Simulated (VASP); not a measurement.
# A VASP study of SnSe (optB86b-vdW): structure first, properties next, part 2 of 3

What structure and properties does optB86b-vdW give SnSe, and how near are they to the measured ones? Left out of this account: 1 further run (relaxation: it shows nothing beyond the runs told). The start is a computed cell from the Materials Project.

VASP 6.6.1, plane waves and PAW; the level of theory is named at each step.

So far, gap on the k-mesh (eV): step 2 (full relaxation (optB86b-vdW)) 0.571; step 3 (second relaxation) 0.573; step 6 (density of states (optB86b-vdW)) 0.647.

## Step 7: Vibrations at Γ (optB86b-vdW)

Zone-centre modes test whether the atoms sit at a minimum within this cell. IBRION = 6 takes the force constants from differences of forces between displaced cells, so the forces must be tight.

INCAR reads:

```
SYSTEM = SnSe
PREC = Accurate
ENCUT = 400
EDIFF = 1E-08
NELM = 100
ISMEAR = 0
SIGMA = 0.05
LREAL = .FALSE.
ALGO = Normal
GGA = MK
AGGAC = 0
LUSE_VDW = .TRUE.
PARAM1 = 0.1234
PARAM2 = 1
LASPH = .TRUE.
NBANDS = 49
LORBIT = 11
LWAVE = .FALSE.
LCHARG = .FALSE.
KPAR = 4
IBRION = 6
NFREE = 2
POTIM = 0.015
ISIF = 2
NSW = 1
```

POSCAR reads:

```
SnSe
1.0
   11.6393714403      0.0000000000      0.0000000000
    0.0000000000      4.1772845642      0.0000000000
    0.0000000000      0.0000000000      4.4635356242
Sn Se
4 4
Direct
    0.6184972477      0.7500000000      0.3926841199
    0.8815027523      0.2500000000      0.8926841199
    0.3815027523      0.2500000000      0.6073158801
    0.1184972477      0.7500000000      0.1073158801
    0.1445256170      0.2500000000      0.5255879173
    0.6445256170      0.2500000000      0.9744120827
    0.3554743830      0.7500000000      0.0255879173
    0.8554743830      0.7500000000      0.4744120827
```

KPOINTS reads:

```
Automatic mesh
0
Gamma
2 6 5
0 0 0
```

PAW data sets: Sn_d and Se (PBE family, release 64).

Command:

```bash
> mpirun -np 4 vasp_std
```

The job ended after 15 min (4 MPI ranks of Intel Xeon 6975P-C (Granite Rapids), shared host; peak memory 2.9 GiB; 56 min of CPU time).

The last energy, forces, stress and levels in OUTCAR belong to the last displaced cell, not to the cell of POSCAR.

Numbers from this step:

```
bands                     : 49
irreducible k-points      : 24
pressure of the cell      : 0.02182 GPa
largest force of the cell : 0.009463 eV/Å
```

Transverse limit, no LO-TO splitting. The modes at Γ (shares of kinetic energy by element, %):

```tsv
mode	frequency (cm⁻¹)	symmetry	Sn %	Se %
1	-0.4	acoustic	60	40
2	-0.2	acoustic	60	40
3	-0.1	acoustic	60	40
4	31.0	Bg	61	39
5	32.9	Ag	70	30
6	45.6	Au	82	18
7	51.3	Bg	81	19
8	53.8	Bu	74	26
9	55.8	Bg	64	36
10	61.3	Ag	62	38
11	66.2	Bg	75	25
12	70.9	Bu	63	37
13	96.3	Bu	40	60
14	107.7	Bg	39	61
15	122.3	Au	18	82
16	124.0	Bu	41	59
17	127.2	Bu	39	61
18	130.0	Bg	19	81
19	130.7	Ag	29	71
20	141.6	Bu	26	74
21	142.5	Bu	36	64
22	143.7	Ag	39	61
23	143.7	Bg	25	75
24	179.8	Bg	36	64
```

Displacements in mode 4 (31.0 cm⁻¹), the largest set to 1:
```
Sn1  0.00 -1.00  0.00
Sn2  0.00 -1.00  0.00
Sn3  0.00  1.00  0.00
Sn4  0.00  1.00  0.00
Se5  0.00  0.98  0.00
Se6  0.00 -0.98  0.00
Se7  0.00  0.98  0.00
Se8  0.00 -0.98  0.00
```

Displacements in mode 11 (66.2 cm⁻¹), the largest set to 1:
```
Sn1 -0.09  0.00 -1.00
Sn2 -0.09  0.00  1.00
Sn3  0.09  0.00  1.00
Sn4  0.09  0.00 -1.00
Se5  0.06  0.00 -0.71
Se6 -0.06  0.00 -0.71
Se7  0.06  0.00  0.71
Se8 -0.06  0.00  0.71
```

The three acoustic modes lie within 0.4 cm⁻¹ of zero, and all others are real. By the characters of their eigenvectors the optical modes sort into (cm⁻¹) Raman active: Bg 31, Ag 33, Bg 51, Bg 56, Ag 61, Bg 66, Bg 108, Bg 130, Ag 131, Ag 144 and more; infrared active: Bu 54, Bu 71, Bu 96, Bu 124, Bu 127, Bu 142; silent: Au 46, Au 122. B labels carry no number here, since it depends on the setting of the axes. With a centre of inversion no mode is active in both.

## Step 8: Volume scan with optB86b-vdW

An equation of state needs energies on both sides of the minimum, all on one mesh and cutoff.

INCAR, as its differences from that of step 7:

```diff
@@ -3,3 +3,3 @@
 ENCUT = 400
-EDIFF = 1E-08
+EDIFF = 1E-06
 NELM = 100
@@ -20,6 +20,2 @@
 KPAR = 4
-IBRION = 6
-NFREE = 2
-POTIM = 0.015
 ISIF = 2
-NSW = 1
```

POSCAR, as its differences from that of step 7:

```diff
@@ -2,5 +2,5 @@
 1.0
-   11.6393714403      0.0000000000      0.0000000000
-    0.0000000000      4.1772845642      0.0000000000
-    0.0000000000      0.0000000000      4.4635356242
+   11.4017665771      0.0000000000      0.0000000000
+    0.0000000000      4.0920099312      0.0000000000
+    0.0000000000      0.0000000000      4.3724174932
 Sn Se
```

KPOINTS is that of step 7.

Command:

```bash
> mpirun -np 4 vasp_std
```

Run time: 64 s. Hardware: 4 MPI ranks; peak memory 2.6 GiB.

The scan keeps the cell's shape and the fractional positions fixed.

A gap read on the k-mesh alone can miss the band edges.

Numbers from this step:

| Item | Value |
| --- | --- |
| free energy (TOTEN) | -14.19 eV |
| Fermi energy | 6.172 eV |
| pressure | 3.700 GPa |
| valence top at k | 0, 0, 0.4 |
| conduction bottom at k | 0, 0.3333, 0 |
| least direct gap at k | 0, 0.3333, 0 |
| gap on the k-mesh | 0.5461 eV |
| least direct gap on the k-mesh | 0.6824 eV |

Force by atom:

```tsv
atom	x (eV/Å)	y (eV/Å)	z (eV/Å)	size
Sn1	-0.306	0.000	0.224	0.379
Sn2	0.306	0.000	0.224	0.379
Sn3	0.306	0.000	-0.224	0.379
Sn4	-0.306	0.000	-0.224	0.379
Se5	-0.189	0.000	0.173	0.256
Se6	-0.189	0.000	-0.173	0.256
Se7	0.189	0.000	0.173	0.256
Se8	0.189	0.000	-0.173	0.256
```

The pressure here is 3.70 GPa.

## Step 9: Volume scan with optB86b-vdW (run 2)

INCAR is that of step 8.

POSCAR, as its differences from that of step 8:

```diff
@@ -2,5 +2,5 @@
 1.0
-   11.4017665771      0.0000000000      0.0000000000
-    0.0000000000      4.0920099312      0.0000000000
-    0.0000000000      0.0000000000      4.3724174932
+   11.4820633535      0.0000000000      0.0000000000
+    0.0000000000      4.1208278521      0.0000000000
+    0.0000000000      0.0000000000      4.4032101802
 Sn Se
```

KPOINTS is that of step 8.

Command:

```bash
> mpirun -np 4 vasp_std
```

The job ended after 65 s (4 MPI ranks; peak memory 2.7 GiB).

Numbers from this step:

- free energy (TOTEN): -14.28 eV
- Fermi energy: 5.848 eV
- pressure: 2.333 GPa
- gap on the k-mesh: 0.5588 eV
- least direct gap on the k-mesh: 0.6885 eV

Force by atom:

```tsv
atom	x (eV/Å)	y (eV/Å)	z (eV/Å)	size
Sn1	-0.196	0.000	0.147	0.245
Sn2	0.196	0.000	0.147	0.245
Sn3	0.196	0.000	-0.147	0.245
Sn4	-0.196	0.000	-0.147	0.245
Se5	-0.123	0.000	0.110	0.165
Se6	-0.123	0.000	-0.110	0.165
Se7	0.123	0.000	0.110	0.165
Se8	0.123	0.000	-0.110	0.165
```

The pressure falls from 3.70 to 2.33 GPa.

The run ends at a pressure of 2.33 GPa, with forces up to 0.25 eV/Å.

## Step 10: Volume scan with optB86b-vdW (run 3)

INCAR is that of step 9.

POSCAR, as its differences from that of step 9:

```diff
@@ -2,5 +2,5 @@
 1.0
-   11.4820633535      0.0000000000      0.0000000000
-    0.0000000000      4.1208278521      0.0000000000
-    0.0000000000      0.0000000000      4.4032101802
+   11.5612524997      0.0000000000      0.0000000000
+    0.0000000000      4.1492482526      0.0000000000
+    0.0000000000      0.0000000000      4.4335781066
 Sn Se
```

KPOINTS is that of step 9.

Command:

```bash
> mpirun -np 4 vasp_std
```

Run time: 66 s. Hardware: 4 MPI ranks; peak memory 2.7 GiB.

The pressure falls from 2.33 to 1.11 GPa.

The run ends at a pressure of 1.11 GPa, with forces up to 0.12 eV/Å.

## Step 11: Volume scan with optB86b-vdW (run 4)

INCAR is that of step 10.

POSCAR, as its differences from that of step 10:

```diff
@@ -2,5 +2,5 @@
 1.0
-   11.5612524997      0.0000000000      0.0000000000
-    0.0000000000      4.1492482526      0.0000000000
-    0.0000000000      0.0000000000      4.4335781066
+   11.6393714403      0.0000000000      0.0000000000
+    0.0000000000      4.1772845642      0.0000000000
+    0.0000000000      0.0000000000      4.4635356242
 Sn Se
```

KPOINTS is that of step 10.

Command:

```bash
> mpirun -np 4 vasp_std
```

The job ended after 69 s (4 MPI ranks; peak memory 2.7 GiB).

The pressure falls from 1.11 to 0.01 GPa.

The run ends at a pressure of 0.01 GPa, with forces up to 0.0095 eV/Å.

## Step 12: Volume scan with optB86b-vdW (run 5)

INCAR is that of step 11.

POSCAR, as its differences from that of step 11:

```diff
@@ -2,5 +2,5 @@
 1.0
-   11.6393714403      0.0000000000      0.0000000000
-    0.0000000000      4.1772845642      0.0000000000
-    0.0000000000      0.0000000000      4.4635356242
+   11.7164556168      0.0000000000      0.0000000000
+    0.0000000000      4.2049495066      0.0000000000
+    0.0000000000      0.0000000000      4.4930963243
 Sn Se
```

KPOINTS is that of step 11.

Command:

```bash
> mpirun -np 4 vasp_std
```

Run time: 63 s. Hardware: 4 MPI ranks; peak memory 2.7 GiB; 4.1 min of CPU time.

The pressure falls from 0.01 to -0.97 GPa.

The run ends at a pressure of -0.97 GPa, with forces up to 0.10 eV/Å.

## Step 13: Volume scan with optB86b-vdW (run 6)

INCAR is that of step 12.

POSCAR, as its differences from that of step 12:

```diff
@@ -2,5 +2,5 @@
 1.0
-   11.7164556168      0.0000000000      0.0000000000
-    0.0000000000      4.2049495066      0.0000000000
-    0.0000000000      0.0000000000      4.4930963243
+   11.7925386293      0.0000000000      0.0000000000
+    0.0000000000      4.2322551387      0.0000000000
+    0.0000000000      0.0000000000      4.5222730919
 Sn Se
```

KPOINTS is that of step 12.

Command:

```bash
> mpirun -np 4 vasp_std
```

Run time: 63 s. Hardware: 4 MPI ranks; peak memory 2.7 GiB.

The pressure falls from -0.97 to -1.86 GPa.

The run ends at a pressure of -1.86 GPa, with forces up to 0.21 eV/Å.

## Step 14: Volume scan with optB86b-vdW (run 7)

A prediction first. A parabola through the 6 pressures of evenly scaled cells so far, P = 0.01 -52.2 t +120 t² GPa with t = ln(V/V₁) and V₁ the volume at scale 1, gives -2.62 GPa at t = +0.0583.

INCAR is that of step 13.

POSCAR, as its differences from that of step 13:

```diff
@@ -2,5 +2,5 @@
 1.0
-   11.7925386293      0.0000000000      0.0000000000
-    0.0000000000      4.2322551387      0.0000000000
-    0.0000000000      0.0000000000      4.5222730919
+   11.8676523655      0.0000000000      0.0000000000
+    0.0000000000      4.2592129046      0.0000000000
+    0.0000000000      0.0000000000      4.5510781558
 Sn Se
```

KPOINTS is that of step 13.

Command:

```bash
> mpirun -np 4 vasp_std
```

Run time: 64 s. Hardware: 4 MPI ranks; peak memory 2.7 GiB.

The pressure falls from -1.86 to -2.65 GPa. The parabola predicted -2.62 GPa, +0.03 GPa off.

## Step 15: Comparing the runs

Times are for 4 MPI ranks of Intel Xeon 6975P-C (Granite Rapids), shared host. Results by setting:

```tsv
no.	volume scale	energy above the lowest point (meV/atom)	pressure (GPa)	gap on the k-mesh (eV)	time	memory (GiB)
1	0.94	18.55	3.700	0.5461	64 s	2.6
2	0.96	8.14	2.333	0.5588	65 s	2.7
3	0.98	2.1	1.110	0.5673	66 s	2.7
4	1	0	0.01104	0.5730	69 s	2.7
5	1.02	1.43	-0.9733	0.5778	63 s	2.7
6	1.04	6.01	-1.856	0.5824	63 s	2.7
7	1.06	13.44	-2.649	0.5875	64 s	2.7
```

## Step 16: Fit for optB86b-vdW

This step: Birch-Murnaghan fit, optB86b-vdW; plane waves and PAW (VASP 6.6.1).

No new run; the numbers come from the runs before.

Numbers from this step:

* pressure derivative of the bulk modulus: 4.390
* r.m.s. error of the fit: 2.11e-6 eV/atom
* minimum inside the sampled range: yes
* bulk modulus: 51.63 GPa
* equilibrium volume of the fit: 27.17 Å³/atom

Table of energy above the fitted minimum by volume:

```tsv
volume (Å³/atom)	energy above the fitted minimum (eV/atom)
25.50	0.0186
26.04	0.00815
26.59	0.00211
27.13	9.1e-6
27.67	0.00143
28.21	0.00602
28.76	0.0134
```

The fitted volume lies +0.16 % from the relaxed one. At a finite cutoff and mesh the minimum of the energy and the zero of the stress don't quite coincide, and the relaxation stops at a threshold. The atoms bear forces along the scan, since they were held; freeing them would lower the modulus.

## Step 17: Optical spectrum (optB86b-vdW)

This step: optB86b-vdW; plane waves and PAW (Sn_d, Se) (VASP 6.6.1).

LOPTICS sums transitions from filled to empty bands. The mesh is finer than in the run before. NBANDS is raised for it.

INCAR, as its differences from that of step 14:

```diff
@@ -15,3 +15,3 @@
 LASPH = .TRUE.
-NBANDS = 49
+NBANDS = 104
 LORBIT = 11
@@ -20,2 +20,4 @@
 KPAR = 4
-ISIF = 2
+LOPTICS = .TRUE.
+NEDOS = 1500
+CSHIFT = 0.1
```

POSCAR, as its differences from that of step 14:

```diff
@@ -2,5 +2,5 @@
 1.0
-   11.8676523655      0.0000000000      0.0000000000
-    0.0000000000      4.2592129046      0.0000000000
-    0.0000000000      0.0000000000      4.5510781558
+   11.6393714403      0.0000000000      0.0000000000
+    0.0000000000      4.1772845642      0.0000000000
+    0.0000000000      0.0000000000      4.4635356242
 Sn Se
```

KPOINTS reads:

```
Automatic mesh
0
Gamma
3 8 8
0 0 0
```

Command:

```bash
> mpirun -np 4 vasp_std
```

Wall time 2.2 min (4 MPI ranks); peak memory 5 GiB.

These are independent-particle spectra without excitons or local fields, and fine structure depends on the mesh and on CSHIFT.

This step gave:

```
bands                          : 104
irreducible k-points           : 50
free energy (TOTEN)            : -14.37 eV
Fermi energy                   : 5.366 eV
pressure                       : -0.04374 GPa
valence top at k               : 0, 0, 0.375
conduction bottom at k         : 0, 0.375, 0
least direct gap at k          : 0, 0, 0.375
gap on the k-mesh              : 0.6471 eV
least direct gap on the k-mesh : 0.8824 eV
```

The imaginary dielectric function has structure finer than the step of the table below, so its rows give means over 1 eV, whole bins alone (the curve runs from 0 to 25.0 eV). Peaks (eV: height): xx 1.8: 32.0, 2.7: 22.6; yy 2.3: 40.0; zz 1.5: 16.3, 2.3: 37.7, 2.9: 25.2.

Imaginary dielectric function against photon energy; means over each step:

```tsv
photon energy (eV)	xx	yy	zz
1	6.91	4.83	6.16
2	22.0	29.5	22.3
3	19.9	19.8	22.9
4	14.4	12.3	12.9
5	9.44	6.88	6.36
6	4.32	4.67	4.13
7	3.29	3.08	3.06
8	2.94	3.15	3.26
9	2.71	2.29	2.45
10	1.78	1.59	1.92
11	1.10	1.08	1.21
12	0.751	0.812	0.839
13	0.605	0.598	0.629
14	0.502	0.490	0.523
15	0.448	0.396	0.421
16	0.338	0.352	0.362
17	0.274	0.298	0.294
18	0.217	0.241	0.232
19	0.176	0.189	0.182
20	0.149	0.145	0.148
21	0.130	0.117	0.122
22	0.139	0.139	0.134
23	0.245	0.239	0.244
24	0.261	0.259	0.266
```

The real dielectric function by photon energy:

```tsv
photon energy (eV)	xx	yy	zz
0	21.5	21.8	21.0
1	28.7	27.8	25.4
2	5.60	22.0	25.3
3	4.27	2.09	1.07
4	-3.61	-3.75	-6.00
5	-3.76	-4.35	-4.09
6	-4.59	-3.59	-2.91
7	-2.25	-2.18	-1.96
8	-1.74	-1.59	-1.09
9	-1.58	-2.23	-1.91
10	-1.75	-1.72	-1.61
11	-1.41	-1.19	-1.32
12	-0.974	-0.863	-0.908
13	-0.562	-0.547	-0.550
14	-0.385	-0.382	-0.389
15	-0.206	-0.169	-0.182
16	-0.0894	-0.0293	-0.0331
17	0.0374	0.0776	0.0403
18	0.149	0.169	0.165
19	0.260	0.251	0.267
20	0.347	0.352	0.349
21	0.432	0.454	0.452
22	0.558	0.581	0.576
23	0.566	0.591	0.592
24	0.578	0.581	0.578
```

This mesh misses the point of the least direct gap (0.72 eV in the band run), so the true onset lies lower. The mean of ε2 over directions passes 5 % of its top at 0.81 eV, against a least direct gap of 0.88 eV on this mesh; what lies under the gap is the tail of the broadening by CSHIFT.

## Step 18: Core levels (optB86b-vdW)

Core levels shift with the potential at each site, so they tell like atoms on unlike sites apart.

INCAR, as its differences from that of step 17:

```diff
@@ -15,3 +15,3 @@
 LASPH = .TRUE.
-NBANDS = 104
+NBANDS = 49
 LORBIT = 11
@@ -20,4 +20,2 @@
 KPAR = 4
-LOPTICS = .TRUE.
-NEDOS = 1500
-CSHIFT = 0.1
+ICORELEVEL = 1
```

POSCAR is that of step 17.

KPOINTS reads:

```
Automatic mesh
0
Gamma
2 6 5
0 0 0
```

Command:

```bash
> mpirun -np 4 vasp_std
```

Wall time 64 s (4 MPI ranks); peak memory 2.7 GiB; 4.2 min of CPU time.

These are scalar-relativistic Kohn-Sham levels of the ground state, with no core hole, so they are not binding energies.

This step gave:

```yaml
bands: 49
irreducible_k_points: 24
free_energy_toten: -14.34 eV
fermi_energy: 5.409 eV
pressure: 0.01104 GPa
valence_top_at_k: 0, 0, 0.4
conduction_bottom_at_k: 0, 0.3333, 0
least_direct_gap_at_k: 0, 0.3333, 0
gap_on_the_k_mesh: 0.5730 eV
least_direct_gap_on_the_k_mesh: 0.7189 eV
```

Kohn-Sham core levels. Core levels, by row, the first 40 of 56 rows:

```tsv
atom	shell	level below the valence-band top (eV)
Sn1	1s	29002
Sn1	2s	4374
Sn1	2p	3925
Sn1	3s	840.1
Sn1	3p	693.6
Sn1	3d	468.3
Sn1	4s	129
Sn1	4p	84.73
Sn2	1s	29002
Sn2	2s	4374
Sn2	2p	3925
Sn2	3s	840.1
Sn2	3p	693.6
Sn2	3d	468.3
Sn2	4s	129
Sn2	4p	84.73
Sn3	1s	29002
Sn3	2s	4374
Sn3	2p	3925
Sn3	3s	840.1
Sn3	3p	693.6
Sn3	3d	468.3
Sn3	4s	129
Sn3	4p	84.73
Sn4	1s	29002
Sn4	2s	4374
Sn4	2p	3925
Sn4	3s	840.1
Sn4	3p	693.6
Sn4	3d	468.3
Sn4	4s	129
Sn4	4p	84.73
Se5	1s	12497
Se5	2s	1600
Se5	2p	1407
Se5	3s	207.1
Se5	3p	146.6
Se5	3d	46.81
Se6	1s	12497
Se6	2s	1600
```

Atoms of one element give levels within 0.1 eV of each other.

[end of part 2 of 3]

[Lines on the potential files, build, host, timing and source positions are cut from VASP's logs without a mark.]

[Logs are printed without paths, hosts, clocks, repeated set-up lines and the standing remarks that a program may print on its own settings, such as how far it seeks lower states.]

[Hosts, paths, dates, database ids (printed as entryN), source tags and the programs' standing remarks are cut or masked in the printed files.]

[A measured line is paired with the nearest computed mode of its activity, which favours agreement.]

[In band tables of VASP the shares of atoms and orbitals are scaled to a sum of 1 inside the atoms' spheres.]
